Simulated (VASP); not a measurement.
# Cs2KYF6 (Fm-3m) in VASP: further runs

The runs below take Cs2KYF6 through single point, with r2SCAN.

Program: VASP 6.6.1. These are calculated values, not measurements. Logs are shortened: lines on timing, memory, paths and dates and some standing lists are left out, and cuts for length are marked.

### 1 The cell of the first run

Symmetry: Fm-3m, No. 225, cubic system. The conventional cell has a = 9.243 Å, b = 9.243 Å, c = 9.243 Å, α = 90.00°, β = 90.00°, γ = 90.00°. K (site symmetry m-3m) has 6 F at 2.47 Å within 3.3 Å. Cs (site symmetry -43m) has 12 F at 3.27 Å and 4 K at 4.00 Å and 4 Y at 4.00 Å within 4.3 Å. Within 2.8 Å of Y (site symmetry m-3m) lie 6 F at 2.15 Å. Within 2.8 Å of F (site symmetry 4mm) lie 1 Y at 2.15 Å and 1 K at 2.47 Å.

### 2 Single point, r2SCAN

POSCAR

```
Cs2KYF6
1.0
    0.0000000000      4.6215786500      4.6215786500
    4.6215786500      0.0000000000      4.6215786500
    4.6215786500      4.6215786500      0.0000000000
K Cs Y F
1 2 1 6
Direct
    0.5000000000      0.5000000000      0.5000000000
    0.2500000000      0.2500000000      0.2500000000
    0.7500000000      0.7500000000      0.7500000000
    0.0000000000      0.0000000000      0.0000000000
    0.7676609184      0.2323390816      0.2323390816
    0.2323390816      0.7676609184      0.2323390816
    0.2323390816      0.7676609184      0.7676609184
    0.7676609184      0.2323390816      0.7676609184
    0.2323390816      0.2323390816      0.7676609184
    0.7676609184      0.7676609184      0.2323390816
```

INCAR.step1

```
SYSTEM = Cs2KYF6
PREC = Accurate
ENCUT = 520
ISMEAR = -1
SIGMA = 0.02
LREAL = .False.
LASPH = .True.
NELM = 100
NBANDS = 51
GGA = PE
ALGO = Normal
EDIFF = 1E-4
LWAVE = .True.
LCHARG = .False.
```

INCAR.step2

```
SYSTEM = Cs2KYF6
PREC = Accurate
ENCUT = 520
EDIFF = 1E-6
ISMEAR = -1
SIGMA = 0.02
LREAL = .False.
LASPH = .True.
NELM = 100
ALGO = Normal
ISIF = 2
LWAVE = .False.
LCHARG = .True.
METAGGA = R2SCAN
LMIXTAU = .True.
LELF = .True.
LVHAR = .True.
NBANDS = 51
ISTART = 1
```

KPOINTS

```
regular mesh
0
Gamma
  6 6 6
  0 0 0
```

Potentials or basis: VASP PAW PBE potentials, release 64 (K_sv, Cs_sv, Y_sv, F).

On the command line:

```console
> cat potpaw_PBE.64/K_sv/POTCAR potpaw_PBE.64/Cs_sv/POTCAR potpaw_PBE.64/Y_sv/POTCAR potpaw_PBE.64/F/POTCAR > POTCAR
> cp INCAR.step1 INCAR
> mpirun -np 1 vasp_std > vasp.out
> cp INCAR.step2 INCAR
> mpirun -np 1 vasp_std > vasp.out
```

OUTCAR:

```text
SYSTEM = Cs2KYF6
   PREC = Accurate
   ENCUT = 520
   EDIFF = 1E-6
   ISMEAR = -1
   LREAL = .False.
   LASPH = .True.
   NELM = 100
   ISIF = 2
   METAGGA = R2SCAN
   ISTART = 1

 ion  position               nearest neighbor table
   1  0.500  0.500  0.500-   5 2.47   6 2.47   7 2.47   8 2.47   9 2.47  10 2.47
   2  0.250  0.250  0.250-
   3  0.750  0.750  0.750-
   4  0.000  0.000  0.000-   5 2.15   6 2.15   7 2.15   8 2.15   9 2.15  10 2.15
   5  0.768  0.232  0.232-   4 2.15   1 2.47
   6  0.232  0.768  0.232-   4 2.15   1 2.47
   7  0.232  0.768  0.768-   4 2.15   1 2.47
   8  0.768  0.232  0.768-   4 2.15   1 2.47
   9  0.232  0.232  0.768-   4 2.15   1 2.47
  10  0.768  0.768  0.232-   4 2.15   1 2.47

  LATTYP: Found a face centered cubic cell.
 ALAT       =     9.2431573000

  Lattice vectors:

 A1 = (   0.0000000000,   4.6215786500,   4.6215786500)
 A2 = (   4.6215786500,   0.0000000000,   4.6215786500)
 A3 = (   4.6215786500,   4.6215786500,   0.0000000000)

Analysis of symmetry for initial positions (statically):
=====================================================================
 Subroutine PRICEL returns:
 Original cell was already a primitive cell.

 Routine SETGRP: Setting up the symmetry group for a
 face centered cubic supercell.

 Subroutine GETGRP returns: Found 48 space group operations
 (whereof 48 operations were pure point group operations)
 out of a pool of 48 trial point group operations.

The static configuration has the point symmetry O_h .

Analysis of symmetry for dynamics (positions and initial velocities):
=====================================================================
 Subroutine PRICEL returns:
 Original cell was already a primitive cell.

 Routine SETGRP: Setting up the symmetry group for a
 face centered cubic supercell.

 Subroutine GETGRP returns: Found 48 space group operations
 (whereof 48 operations were pure point group operations)
 out of a pool of 48 trial point group operations.

The dynamic configuration has the point symmetry O_h .

 Subroutine INISYM returns: Found 48 space group operations
 (whereof 48 operations are pure point group operations),
 and found     1 'primitive' translations

[... 105 lines left out ...]
   IBRION =     -1    ionic relax: 0-MD 1-quasi-New 2-CG
   NFREE  =      0    steps in history (QN), initial steepest desc. (CG)
   ISIF   =      2    stress and relaxation
   ISYM   =      2    0-nonsym 1-usesym 2-fastsym
   POTIM  = 0.5000    time-step for ionic-motion
   TEBEG  =    0.0;   TEEND  =   0.0 temperature during run
   PSTRESS=    0.0 pullay stress
   NELECT =      80.0000    total number of electrons
   NUPDOWN=      -1.0000    fix difference up-down
   EMIN   =  10.00;   EMAX   =-10.00  energy-range for DOS
   EFERMI =   0.00;   METHOD = LEGACY
   ISMEAR =    -1;   SIGMA  =   0.02  broadening in eV -4-tet -1-fermi 0-gaus
   EFERMI_NEDOS =   21; number of points for ismear=-14 and -15
   IALGO  =     38    algorithm
   IMIX   =      4    mixing-type and parameters
     AMIX     =   0.40;   BMIX     =  1.00
     AMIX_MAG =   1.60;   BMIX_MAG =  1.00
  volume/ion in A,a.u.               =      19.74       133.23
  Fermi-wavevector in a.u.,A,eV,Ry     =   1.211447  2.289303 19.967968  1.467604
  Thomas-Fermi vector in A             =   2.346962
   LORBIT       =      0    0 simple, 1 ext, 2 COOP (PROOUT), +10 PAW based schemes
   METAGGA = R2SCAN    functional components
   LHFCALC =     F    Hartree Fock is set to
   AEXX    =    0.0000 exact exchange contribution
   IVDW    =     0    specifies the selected vdW correction
   LEPSILON=     F    determine dielectric tensor
   LRPA    =     F    only Hartree local field effects (RPA)
 non-spin polarized calculation
  energy-cutoff  :      520.00
  volume of cell :      197.42
 maximum number of plane-waves:      5346
 NGX is ok and might be reduce to    50
   NGX = 25   NGY = 25   NGZ = 25

 number of electron      80.0000000 magnetization

 Free energy of the ion-electron system (eV)
  ---------------------------------------------------
  ext. energy  EPLUGINS =         0.00000000
  ---------------------------------------------------
  free energy    TOTEN  =      -130.82983316 eV

  energy without entropy =     -130.82983316  energy(sigma->0) =     -130.82983316

 E-fermi :  -2.2510     XC(G=0):  -9.3357

 val. band max:       -2.8208083982   @ k =   0.0000   0.0000   0.0000
 cond. band min:       5.0807714501   @ k =   0.0000   0.0000   0.0000
 fundamental gap:      7.9015798483
 Fermi energy:        -2.2510496074

 k-point     1 :       0.0000    0.0000    0.0000
  band No.  band energies     occupation
      1     -41.4384      2.00000
      2     -28.4088      2.00000
      3     -23.7879      2.00000
      4     -23.7879      2.00000
      5     -23.7879      2.00000
      6     -23.0871      2.00000
[... 853 lines left out ...]
     50       8.4968      0.00000
     51       8.7519      0.00000

------------------------ aborting loop because EDIFF is reached ----------------------------------------

  FORCE on cell =-STRESS in cart. coord.  units (eV):
  Direction    XX          YY          ZZ          XY          YZ          ZX
  --------------------------------------------------------------------------------------
  -------------------------------------------------------------------------------------
  Total        3.1281112      3.1281112      3.1281112     -0.0000000      0.0000000     -0.0000000
  in kB       25.3858511     25.3858511     25.3858511     -0.0000000      0.0000000     -0.0000000
  external PRESSURE =      25.3858511 kB  Pullay stress =       0.0000000 kB

 VOLUME and BASIS-vectors are now :
 -----------------------------------------------------------------------------
  energy-cutoff  :      520.00
  volume of cell :      197.42
      direct lattice vectors                 reciprocal lattice vectors
     0.000000000  4.621578650  4.621578650    -0.108188140  0.108188140  0.108188140
     4.621578650  0.000000000  4.621578650     0.108188140 -0.108188140  0.108188140
     4.621578650  4.621578650  0.000000000     0.108188140  0.108188140 -0.108188140

 POSITION                                       TOTAL-FORCE (eV/Angst)
 -----------------------------------------------------------------------------------
      4.62158      4.62158      4.62158         0.000000     -0.000000      0.000000
      2.31079      2.31079      2.31079        -0.000000     -0.000000     -0.000000
      6.93237      6.93237      6.93237        -0.000000      0.000000      0.000000
      0.00000      0.00000      0.00000         0.000000     -0.000000      0.000000
      2.14755      4.62158      4.62158         0.005470     -0.000000      0.000000
      4.62158      2.14755      4.62158         0.000000      0.005470      0.000000
      7.09561      4.62158      4.62158        -0.005470     -0.000000      0.000000
      4.62158      7.09561      4.62158         0.000000     -0.005470      0.000000
      4.62158      4.62158      2.14755         0.000000     -0.000000      0.005470
      4.62158      4.62158      7.09561         0.000000     -0.000000     -0.005470
 -----------------------------------------------------------------------------------
    total drift:                               -0.000000     -0.000000     -0.000000

  FREE ENERGIE OF THE ION-ELECTRON SYSTEM (eV)
  ---------------------------------------------------
  free  energy   TOTEN  =      -130.8298331614 eV

  energy  without entropy=     -130.8298331614  energy(sigma->0) =     -130.82983316
```

OSZICAR.step1:

```text
N       E                     dE             d eps       ncg     rms          rms(c)
DAV:   1     0.643920598200E+03    0.64392E+03   -0.41540E+04  1632   0.148E+03
DAV:   2    -0.117485473189E+02   -0.65567E+03   -0.63288E+03  2046   0.363E+02
DAV:   3    -0.582004592399E+02   -0.46452E+02   -0.46264E+02  1984   0.980E+01
DAV:   4    -0.604651321288E+02   -0.22647E+01   -0.22614E+01  2648   0.153E+01
DAV:   5    -0.604870959855E+02   -0.21964E-01   -0.21960E-01  2071   0.170E+00    0.408E+01
DAV:   6    -0.532002809005E+02    0.72868E+01   -0.28443E+01  1893   0.314E+01    0.347E+01
DAV:   7    -0.533147142358E+02   -0.11443E+00   -0.41175E+00  2128   0.771E+00    0.216E+01
DAV:   8    -0.533076072503E+02    0.71070E-02   -0.84558E-01  1866   0.503E+00    0.283E+00
DAV:   9    -0.532562218857E+02    0.51385E-01   -0.33334E-01  2128   0.280E+00    0.379E-01
DAV:  10    -0.532582822686E+02   -0.20604E-02   -0.19940E-02  2178   0.718E-01    0.193E-01
DAV:  11    -0.532589377067E+02   -0.65544E-03   -0.19022E-03  1984   0.249E-01    0.109E-01
DAV:  12    -0.532590045023E+02   -0.66796E-04   -0.38264E-04  1816   0.931E-02
   1 F= -.53259005E+02 E0= -.53259005E+02  d E =-.709750E-12
```

Wall time 10 min (1 thread of AMD EPYC 9R45 (Zen 5), shared host); peak memory 0.46 GiB.

Results:

```
Free energy            : -130.8298 eV
Pressure               : 2.5 GPa
Largest force          : 0.005 eV/Å
Band gap on the k mesh : 7.90 eV
```

Forces in eV/Å, atoms in the order of the input:
```
K    0.000  0.000  0.000
Cs   0.000  0.000  0.000
Cs   0.000  0.000  0.000
Y    0.000  0.000  0.000
F    0.005  0.000  0.000
F    0.000  0.005  0.000
F   -0.005  0.000  0.000
F    0.000 -0.005  0.000
F    0.000  0.000  0.005
F    0.000  0.000 -0.005
```

Levels at points of the mesh, in eV from the valence-band top:
```
           k point  band 36  band 37  band 38  band 39  band 40  band 41  band 42  band 43  band 44  band 45
(0.00, 0.00, 0.00)    -0.01    -0.01     0.00     0.00     0.00     7.90     8.80     8.80     9.25     9.25
(0.50, 0.00, 0.00)    -0.22    -0.22    -0.10    -0.09    -0.09     9.40     9.40     9.64     9.69     9.80
(0.50, 0.50, 0.00)    -0.23    -0.07    -0.03    -0.03    -0.01     9.35     9.53     9.58     9.58     9.59
```

Caveat: the PAW data sets were made with another functional, which shifts forces and pressure a little; spin-orbit coupling is left out, which moves the levels of the heavy elements.

### 3 Single point, r2SCAN

This run uses another cell than the first one, of 20.16 Å³/atom.

POSCAR

```
Cs2KYF6
1.0
    0.0000000000      4.6541260500      4.6541260500
    4.6541260500      0.0000000000      4.6541260500
    4.6541260500      4.6541260500      0.0000000000
K Cs Y F
1 2 1 6
Direct
    0.5000000000      0.5000000000      0.5000000000
    0.2500000000      0.2500000000      0.2500000000
    0.7500000000      0.7500000000      0.7500000000
    0.0000000000      0.0000000000      0.0000000000
    0.7685575243      0.2314424757      0.2314424757
    0.2314424757      0.7685575243      0.2314424757
    0.2314424757      0.7685575243      0.7685575243
    0.7685575243      0.2314424757      0.7685575243
    0.2314424757      0.2314424757      0.7685575243
    0.7685575243      0.7685575243      0.2314424757
```

INCAR.step1

```
ALGO     = Normal         # electronic algorithm
EDIFF    = 1E-4           # SCF threshold, eV
ENCUT    = 520            # plane-wave cutoff, eV
GGA      = PE             # functional
ISMEAR   = -1             # smearing method
LASPH    = T              # aspherical terms in the spheres
LCHARG   = F              # write CHGCAR
LREAL    = F              # projectors in reciprocal space
LWAVE    = T              # write WAVECAR
NBANDS   = 51             # bands
NELM     = 60             # most SCF steps
PREC     = Accurate       # precision mode
SIGMA    = 0.02           # smearing width, eV
```

INCAR.step2

```
ALGO     = Normal         # electronic algorithm
EDIFF    = 1E-6           # SCF threshold, eV
ENCUT    = 520            # plane-wave cutoff, eV
ISIF     = 2              # what is computed and relaxed
ISMEAR   = -1             # smearing method
ISTART   = 1            
LASPH    = T              # aspherical terms in the spheres
LCHARG   = F              # write CHGCAR
LMIXTAU  = T            
LREAL    = F              # projectors in reciprocal space
LWAVE    = F              # write WAVECAR
METAGGA  = R2SCAN         # meta-GGA
NBANDS   = 51             # bands
NELM     = 60             # most SCF steps
PREC     = Accurate       # precision mode
SIGMA    = 0.02           # smearing width, eV
```

KPOINTS

```
k-points
0
Gamma
  6 6 6
```

Potentials or basis: VASP PAW PBE potentials, release 64 (K_sv, Cs_sv, Y_sv, F).

On the command line:

```console
> cat potpaw_PBE.64/K_sv/POTCAR potpaw_PBE.64/Cs_sv/POTCAR potpaw_PBE.64/Y_sv/POTCAR potpaw_PBE.64/F/POTCAR > POTCAR
> cp INCAR.step1 INCAR
> mpirun -np 1 vasp_std > vasp.out
> cp INCAR.step2 INCAR
> mpirun -np 1 vasp_std > vasp.out
```

Run time: 10 min. Hardware: 1 thread of AMD EPYC 9R45 (Zen 5), shared host; peak memory 0.46 GiB.

It converged, with:

| Quantity | Value |
| --- | --- |
| Free energy | -130.8891 eV |
| Pressure | 1.6 GPa |
| Largest force | 0.006 eV/Å |
| Band gap on the k mesh | 7.78 eV |

Forces on the atoms (eV/Å):
```
K    0.000  0.000  0.000
Cs   0.000  0.000  0.000
Cs   0.000  0.000  0.000
Y    0.000  0.000  0.000
F    0.006  0.000  0.000
F    0.000  0.006  0.000
F   -0.006  0.000  0.000
F    0.000 -0.006  0.000
F    0.000  0.000  0.006
F    0.000  0.000 -0.006
```

Levels at points of the mesh, in eV from the valence-band top:
| k point | band 37 | band 38 | band 39 | band 40 | band 41 | band 42 | band 43 | band 44 |
| --- | --- | --- | --- | --- | --- | --- | --- | --- |
| (0.00, 0.00, 0.00) | -0.03 | 0.00 | 0.00 | 0.00 | 7.78 | 8.76 | 8.76 | 9.21 |
| (0.50, 0.00, 0.00) | -0.23 | -0.09 | -0.09 | -0.09 | 9.35 | 9.35 | 9.56 | 9.59 |
| (0.50, 0.50, 0.00) | -0.10 | -0.06 | -0.06 | -0.01 | 9.24 | 9.44 | 9.52 | 9.52 |

Caveat: the PAW data sets were made with another functional, which shifts forces and pressure a little; spin-orbit coupling is left out, which moves the levels of the heavy elements. A k mesh can miss the band edges.

[end of part 1 of 2]
